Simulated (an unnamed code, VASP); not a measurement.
# CoAs3: VASP beside the unnamed code

One calculation is typed for both programs; each brings its own data sets. How far apart do they land? The cell is taken from a series of runs on this material, whose earlier steps may have relaxed, scaled, displaced or heated it; both programs get it as it stands.

Program: the unnamed code. Level of theory: plane waves, with VASP 6.6.1 beside it; PBE with D3(BJ). Results are calculated unless marked as measured.

## Step 1: The starting structure

The structure is cubic, space group Im-3 (No. 204). Conventional cell: a = 8.195 Å, b = 8.195 Å, c = 8.195 Å, α = 90.00°, β = 90.00°, γ = 90.00°. Nearest to Co lie 6 As at 2.33 Å. Nearest to As lie 2 Co at 2.33 Å and 2 As at 2.46 to 2.57 Å. Farther neighbours are not listed.

## Step 2: VASP: relaxation of cell and atoms, PBE with D3(BJ)

The relaxed volume is the usual yardstick between codes: in a stiff, nearly cubic crystal its relative difference is about their pressure difference at one cell divided by the bulk modulus.

Lines of VASP's logs that name or quote its potential files are left out.

Contents of INCAR:

```
SYSTEM = CoAs3
PREC = Accurate
ENCUT = 600
EDIFF = 1E-07
NELM = 120
ISMEAR = 0
SIGMA = 0.1
LREAL = .FALSE.
ALGO = Normal
GGA = PE
IVDW = 12
NBANDS = 64
LASPH = .TRUE.
LORBIT = 11
LWAVE = .FALSE.
LCHARG = .FALSE.
ISIF = 3
IBRION = 2
NSW = 80
EDIFFG = -0.005
GGA_COMPAT = .FALSE.
NELMIN = 4
KPAR = 4
```

Contents of POSCAR:

```
CoAs3
1.0
   -4.0975000000      4.0975000000      4.0975000000
    4.0975000000     -4.0975000000      4.0975000000
    4.0975000000      4.0975000000     -4.0975000000
Co As
4 12
Direct
    0.5000000000      0.5000000000      0.5000000000
    0.0000000000      0.0000000000      0.5000000000
    0.5000000000      0.0000000000      0.0000000000
    0.0000000000      0.5000000000      0.0000000000
    0.4934000000      0.1502999390      0.3431000610
    0.8072000000      0.1502999390      0.6569000610
    0.5066000000      0.8496999390      0.6569000610
    0.1927998780      0.8496999390      0.3430999390
    0.3431000610      0.4934000000      0.1502999390
    0.6569000610      0.8072000000      0.1502999390
    0.6569000610      0.5066000000      0.8496999390
    0.3431000610      0.1928001220      0.8497000610
    0.1502999390      0.3431000610      0.4934000000
    0.1502999390      0.6569000610      0.8072000000
    0.8496999390      0.6569000610      0.5066000000
    0.8497000610      0.3430999390      0.1928000000
```

Contents of KPOINTS:

```
Automatic mesh
0
Gamma
6 6 6
0 0 0
```

Potentials, in the order of the species: Co and As (PBE family, release 64).

Command:

```sh
> mpirun -np 4 vasp_std
```

Numbers of over 12 decimals in the logs are rounded to 6 here.

The program printed:

```text
[banner, memory and clock lines left out]
running    4 mpi-ranks, on    1 nodes
 distrk:  each k-point on    1 cores,    4 groups
 distr:  one band on    1 cores,    1 groups

 POSCAR found type information on POSCAR CoAs
 POSCAR found :  2 types and      16 ions
 LDA part: xc-table for (Slater+PW92), standard interpolation
 POSCAR, INCAR and KPOINTS ok, starting setup
 FFT: planning ... GRIDC
 FFT: planning ... GRID_SOFT
 FFT: planning ... GRID
 WAVECAR not read
 entering main loop
       N       E                     dE             d eps       ncg     rms          rms(c)
DAV:   1     0.774788080360E+03    0.77479E+03   -0.41946E+04  2304   0.160E+03
DAV:   2     0.517576379762E+01   -0.76961E+03   -0.73410E+03  2368   0.364E+02
DAV:   3    -0.888127176109E+02   -0.93988E+02   -0.87045E+02  2792   0.136E+02
DAV:   4    -0.940905791306E+02   -0.52779E+01   -0.51756E+01  2816   0.307E+01
DAV:   5    -0.943094448271E+02   -0.21887E+00   -0.21826E+00  3152   0.594E+00    0.258E+01
DAV:   6    -0.117769652202E+03   -0.23460E+02   -0.13351E+02  3048   0.135E+02    0.473E+01
DAV:   7    -0.884872805444E+02    0.29282E+02   -0.59249E+01  2920   0.107E+02    0.676E+00
DAV:   8    -0.893480557041E+02   -0.86078E+00   -0.18157E+01  3384   0.218E+01    0.691E+00
DAV:   9    -0.889626329442E+02    0.38542E+00   -0.19283E+00  3048   0.147E+01    0.167E+00
DAV:  10    -0.889602478330E+02    0.23851E-02   -0.10505E-01  2784   0.160E+00    0.103E+00
DAV:  11    -0.889566011015E+02    0.36467E-02   -0.12752E-02  3336   0.966E-01    0.335E-01
DAV:  12    -0.889572971747E+02   -0.69607E-03   -0.19845E-03  2648   0.205E-01    0.212E-01
DAV:  13    -0.889574021167E+02   -0.10494E-03   -0.11698E-03  3208   0.346E-01    0.584E-02
DAV:  14    -0.889574161461E+02   -0.14029E-04   -0.20062E-04  2624   0.793E-02    0.307E-02
DAV:  15    -0.889574181574E+02   -0.20113E-05   -0.19034E-05  3192   0.342E-02    0.126E-02
DAV:  16    -0.889574188671E+02   -0.70968E-06   -0.42888E-06  3320   0.114E-02    0.397E-03
DAV:  17    -0.889574191820E+02   -0.31491E-06   -0.47052E-07  2464   0.314E-03    0.231E-03
DAV:  18    -0.889574193184E+02   -0.13644E-06   -0.30866E-08  1784   0.232E-03    0.540E-04
DAV:  19    -0.889574192776E+02    0.40850E-07   -0.24634E-08  1560   0.829E-04
   1 F= -.96147930E+02 E0= -.96147192E+02  d E =-.961479E+02
[...]
2 F= -.96194197E+02 E0= -.96193450E+02  d E =-.462670E-01
[...]
3 F= -.96194199E+02 E0= -.96193452E+02  d E =-.462689E-01
[...]
4 F= -.96197734E+02 E0= -.96197045E+02  d E =-.353464E-02
[...]
5 F= -.96198837E+02 E0= -.96198126E+02  d E =-.463766E-02
[...]
6 F= -.96198835E+02 E0= -.96198125E+02  d E =-.463571E-02
[...]
7 F= -.96199217E+02 E0= -.96198509E+02  d E =-.382686E-03
 trial-energy change:   -0.000383  1 .order   -0.000372   -0.000583   -0.000162
 step:   1.2410(harm=  1.2997)  dis= 0.00166  next Energy=   -96.199244 (dE=-0.409E-03)
 bond charge predicted
       N       E                     dE             d eps       ncg     rms          rms(c)
DAV:   1    -0.889509154109E+02    0.88035E-03   -0.16334E-03  2352   0.165E-01    0.381E-02
DAV:   2    -0.889510101961E+02   -0.94785E-04   -0.48228E-04  3344   0.263E-01    0.867E-02
DAV:   3    -0.889509121229E+02    0.98073E-04   -0.24111E-04  3176   0.214E-01    0.866E-03
DAV:   4    -0.889509136097E+02   -0.14868E-05   -0.20609E-05  2568   0.157E-02    0.776E-03
DAV:   5    -0.889509133373E+02    0.27242E-06   -0.17514E-06  3000   0.159E-02    0.146E-03
DAV:   6    -0.889509135156E+02   -0.17828E-06   -0.28467E-07  1968   0.437E-03    0.621E-04
DAV:   7    -0.889509135191E+02   -0.35034E-08   -0.69083E-08  1480   0.214E-03
   8 F= -.96199253E+02 E0= -.96198544E+02  d E =-.417734E-03
 curvature:  -0.69 expect dE=-0.497E-05 dE for cont linesearch -0.112E-05
 trial: gam=-0.04698 g(F)=  0.667E-05 g(S)=  0.569E-06 ort = 0.332E-04 (trialstep = 0.998E+00)
 search vector abs. value=  0.561E-05
 reached required accuracy - stopping structural energy minimisation
```

Parts of OUTCAR (step 2):

```text
ion  position               nearest neighbor table
   1  0.500  0.500  0.500-   7 2.33  11 2.33  15 2.33   5 2.33  13 2.33   9 2.33
   2  0.000  0.000  0.500-  15 2.33   8 2.33  10 2.33   6 2.33  13 2.33  12 2.33
   3  0.500  0.000  0.000-   7 2.33  10 2.33  14 2.33  16 2.33   5 2.33  12 2.33
   4  0.000  0.500  0.000-   8 2.33  11 2.33   6 2.33  14 2.33  16 2.33   9 2.33
   5  0.493  0.150  0.343-   1 2.33   3 2.33   8 2.46   6 2.57
   6  0.807  0.150  0.657-   2 2.33   4 2.33   7 2.46   5 2.57
   7  0.507  0.850  0.657-   3 2.33   1 2.33   6 2.46   8 2.57
   8  0.193  0.850  0.343-   4 2.33   2 2.33   5 2.46   7 2.57
   9  0.343  0.493  0.150-   1 2.33   4 2.33  12 2.46  10 2.57
  10  0.657  0.807  0.150-   2 2.33   3 2.33  11 2.46   9 2.57
  11  0.657  0.507  0.850-   4 2.33   1 2.33  10 2.46  12 2.57
  12  0.343  0.193  0.850-   2 2.33   3 2.33   9 2.46  11 2.57
  13  0.150  0.343  0.493-   1 2.33   2 2.33  16 2.46  14 2.57
  14  0.150  0.657  0.807-   3 2.33   4 2.33  15 2.46  13 2.57
  15  0.850  0.657  0.507-   2 2.33   1 2.33  14 2.46  16 2.57
  16  0.850  0.343  0.193-   3 2.33   4 2.33  13 2.46  15 2.57

  LATTYP: Found a body centered cubic cell.
 ALAT       =     8.1950000000

 Subroutine GETGRP returns: Found 24 space group operations
 (whereof 24 operations were pure point group operations)

The static configuration has the point symmetry T_h .

 Found     18 irreducible k-points:

   k-points           NKPTS =     18   k-points in BZ     NKDIM =     18   number of bands    NBANDS=     64

   dimension x,y,z NGX =    60 NGY =   60 NGZ =   60
   dimension x,y,z NGXF=   120 NGYF=  120 NGZF=  120

   ENCUT  =  600.0 eV  44.10 Ry    6.64 a.u.  14.17 14.17 14.17*2*pi/ulx,y,z

   NELECT =      96.0000    total number of electrons

 k-points in reciprocal lattice and weights: Automatic mesh
   0.00000000  0.00000000  0.00000000       0.005
   0.16666667  0.00000000  0.00000000       0.056
   0.33333333  0.00000000  0.00000000       0.056
   0.50000000  0.00000000  0.00000000       0.028
   0.16666667  0.16666667  0.00000000       0.111
   0.33333333  0.16666667  0.00000000       0.111
   0.50000000 -0.00000000 -0.33333333       0.111
   0.33333333  0.33333333  0.00000000       0.037
   0.16666667  0.16666667  0.16666667       0.037
[...]
0.50000000  0.50000000  0.33333333       0.056
   0.50000000  0.50000000  0.50000000       0.005

 Edisp (eV)   -7.24742

 average (electrostatic) potential at core
       1 -81.8605       2 -81.8605       3 -81.8605       4 -81.8605       5 -48.2338
       6 -48.2339       7 -48.2339       8 -48.2338       9 -48.2338      10 -48.2339
      11 -48.2339      12 -48.2338      13 -48.2338      14 -48.2338      15 -48.2339
      16 -48.2339

 E-fermi :   7.0336

 k-point     1 :       0.0000    0.0000    0.0000
  band No.  band energies     occupation
    ...
     43       5.5462      2.00000
     44       5.5462      2.00000
     45       5.7726      2.00000
     46       5.7726      2.00000
     47       6.0032      2.00000
     48       7.1088      0.28753
     49       7.1088      0.28752
     50       7.1088      0.28751
     51       7.1635      0.06617
     52       7.4072      0.00000
    ...

 k-point     2 :       0.1667    0.0000    0.0000
  band No.  band energies     occupation
    ...
     44       5.4383      2.00000
     45       5.6895      2.00000
     46       5.7902      2.00000
     47       5.9659      2.00000
     48       6.5036      2.00000
     49       7.2066      0.01446
     50       7.3565      0.00000
     51       7.5005      0.00000
     52       7.6686      0.00000
     53       7.6915      0.00000
    ...

 k-point     3 :       0.3333    0.0000    0.0000
  band No.  band energies     occupation
    ...
     44       5.5818      2.00000
     45       5.6925      2.00000
     46       5.8438      2.00000
     47       5.9011      2.00000
     48       6.0365      2.00000
     49       7.2207      0.00815
     50       7.5682      0.00000
     51       7.9490      0.00000
     52       7.9680      0.00000
     53       8.1731      0.00000
    ...

 Edisp (eV)   -7.24834

  Total       0.00793     0.00793     0.00793    -0.00000     0.00000     0.00000
  in kB       0.04655     0.04655     0.04655    -0.00000     0.00000     0.00000
  external pressure =        0.05 kB  Pullay stress =        0.00 kB

  energy-cutoff  :      600.00
  volume of cell :      272.94
      direct lattice vectors                 reciprocal lattice vectors
    -4.086369956  4.086369956  4.086369956     0.000000000  0.122357987  0.122357987
     4.086369956 -4.086369956  4.086369956     0.122357987  0.000000000  0.122357987
     4.086369956  4.086369956 -4.086369956     0.122357987  0.122357987  0.000000000

 POSITION                                       TOTAL-FORCE (eV/Angst)
 -----------------------------------------------------------------------------------
      2.04318      2.04318      2.04318        -0.000000     -0.000000      0.000000
      2.04318      2.04318     -2.04318        -0.000000     -0.000000      0.000000
     -2.04318      2.04318      2.04318        -0.000000     -0.000000      0.000000
      2.04318     -2.04318      2.04318        -0.000000     -0.000000      0.000000
      0.00000      2.78709      1.24189        -0.000000      0.000073     -0.003393
     -0.00000      5.38565      1.24189        -0.000000     -0.000073     -0.003393
      4.08637      1.29928      2.84448         0.000000     -0.000073      0.003393
      4.08637     -1.29928      2.84448         0.000000      0.000073      0.003393
      1.24189      0.00000      2.78709        -0.003393     -0.000000      0.000073
      1.24189     -0.00000      5.38565        -0.003393     -0.000000     -0.000073
      2.84448      4.08637      1.29928         0.003393      0.000000     -0.000073
      2.84448      4.08637     -1.29928         0.003393      0.000000      0.000073
      2.78709      1.24189      0.00000         0.000073     -0.003393     -0.000000
      5.38565      1.24189     -0.00000        -0.000073     -0.003393     -0.000000
      1.29928      2.84448      4.08637        -0.000073      0.003393      0.000000
     -1.29928      2.84448      4.08637         0.000073      0.003393      0.000000
 -----------------------------------------------------------------------------------
    total drift:                               -0.000002     -0.000089     -0.000091

  FREE ENERGIE OF THE ION-ELECTRON SYSTEM (eV)
  ---------------------------------------------------
  free  energy   TOTEN  =       -96.1992525073 eV

  energy  without entropy=      -96.1978364745  energy(sigma->0) =      -96.19854449

 reached required accuracy - stopping structural energy minimisation

 total charge
# of ion       s       p       d       tot
------------------------------------------
    1        0.466   0.656   7.478   8.601
    2        0.466   0.656   7.478   8.601
    3        0.466   0.656   7.478   8.601
    4        0.466   0.656   7.478   8.601
    5        1.246   1.445   0.074   2.765
    6        1.246   1.445   0.074   2.765
    7        1.246   1.445   0.074   2.765
    8        1.246   1.445   0.074   2.765
    9        1.246   1.445   0.074   2.765
   10        1.246   1.445   0.074   2.765
   11        1.246   1.445   0.074   2.765
   12        1.246   1.445   0.074   2.765
   13        1.246   1.445   0.074   2.765
   14        1.246   1.445   0.074   2.765
   15        1.246   1.445   0.074   2.765
   16        1.246   1.445   0.074   2.765
--------------------------------------------------
tot         16.820  19.962  30.797  67.579

[... 3 further parts left out ...]
```

[end of part 1 of 2]

[Lines on the potential files, build, host, timing and source positions are cut from VASP's logs without a mark.]

[Logs are printed without paths, hosts, clocks, repeated set-up lines and the standing remarks that a program may print on its own settings, such as how far it seeks lower states.]

[Hosts, paths, dates, database ids (printed as entryN), source tags and the programs' standing remarks are cut or masked in the printed files.]

[VASP runs that did not converge can be left out without a line of their own.]
